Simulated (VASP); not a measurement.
## FeP: energy above the fitted minimum against volume, fitted and tested on a withheld row

System: FeP, 4 Fe and 4 P in the cell, space group Pnma. From the study “A VASP study of FeP (r2SCAN): structure first, properties next”.

Method: Birch-Murnaghan fit, r2SCAN; plane waves and PAW (VASP 6.6.1). The k-sampling is coarse for a metal, so the Fermi level, moments, pressures and the shape of the cell carry errors. Only the typed magnetic starts were tried, so the magnetic ground state may differ and with it the other results. Only ferromagnetic starts were used, while the crystal orders antiferromagnetically, so what depends on the order belongs to another state. No search among competing phases was made, and a listed structure need not be the one stable at ambient conditions. All values are for a static lattice at zero temperature.

Computed values, one withheld:

| volume (Å³/atom) | energy above the fitted minimum (eV/atom) |
| --- | --- |
| 10.466 | 0.03456 |
| 10.689 | 0.01501 |
| 10.912 | 0.00380 |
| 11.135 | 0.00000 |
| 11.357 | 0.00280 |
| 11.58 | ? |
| 11.803 | 0.02528 |

Q: Choose a law, fit it, and give the withheld energy above the fitted minimum (volume = 11.58 Å³/atom).

**Law.** Energy against volume follows the Birch–Murnaghan form, which is a polynomial in the Eulerian strain: third order, a cubic in t = (V/11.135)^(−2/3) − 1. In symbols, E = c0 + c1 t + c2 t² + c3 t³, with energy above the fitted minimum in eV/atom.

**Fit.** Least squares on 6 rows gives c0 = 1.1744e-5, c1 = 0.0270522, c2 = 18.4366 and c3 = 8.25896.

| volume (Å³/atom) | t | computed | fit | computed − fit |
| --- | --- | --- | --- | --- |
| 10.466 | 0.042173 | 0.03456 | 0.034562 | -0.000002 |
| 10.689 | 0.027627 | 0.01501 | 0.015005 | 0.000005 |
| 10.912 | 0.013578 | 0.00380 | 0.003799 | 0.000001 |
| 11.135 | 0 | 0.00000 | 0.000012 | -0.000012 |
| 11.357 | -0.013074 | 0.00280 | 0.002791 | 0.000009 |
| 11.803 | -0.038096 | 0.02528 | 0.025281 | -0.000001 |

The slope vanishes at t = -7.34e-4, so the minimum lies at V = 11.135 × (1 + t)^(−3/2) = 11.15 Å³/atom. There B = V d²E/dV² = (4/9)(1 + t)² (d²E/dt²) / V = 235 GPa.

**Prediction.** At volume = 11.58 Å³/atom, t = -0.025786, so the law predicts 0.011431 eV/atom. The computed value is 0.01147 eV/atom, 0.000039 above the prediction. The row lies between fitted rows, so this is an interpolation. The miss is 6 times the rms residual of the fit, 0.000006.

Measured cost of this study's runs, whether or not they are used above (VASP, r2SCAN, spin-polarised, FeP, 8 atoms, cutoff 400 eV), all on 4 MPI ranks of Intel Xeon 6975P-C (Granite Rapids), shared host:

| run | k-mesh | runs | wall time |
| --- | --- | --- | --- |
| cell relaxation | 4×6×4 | 2 | 78 s to 8.3 min each |
| SCF | 4×6×4 | 8 | 61 to 86 s each |
| SCF and bands | 4×6×4 | 1 | 3.6 min |
| SCF and DOS | 6×9×5 | 1 | 2.1 min |
| SCF and field gradients | 4×6×4 | 1 | 75 s |

[Hosts, paths, dates, database ids (printed as entryN), source tags and the programs' standing remarks are cut or masked in the printed files.]

[A measured line is paired with the nearest computed mode of its activity, which favours agreement.]

[In band tables of VASP the shares of atoms and orbitals are scaled to a sum of 1 inside the atoms' spheres.]
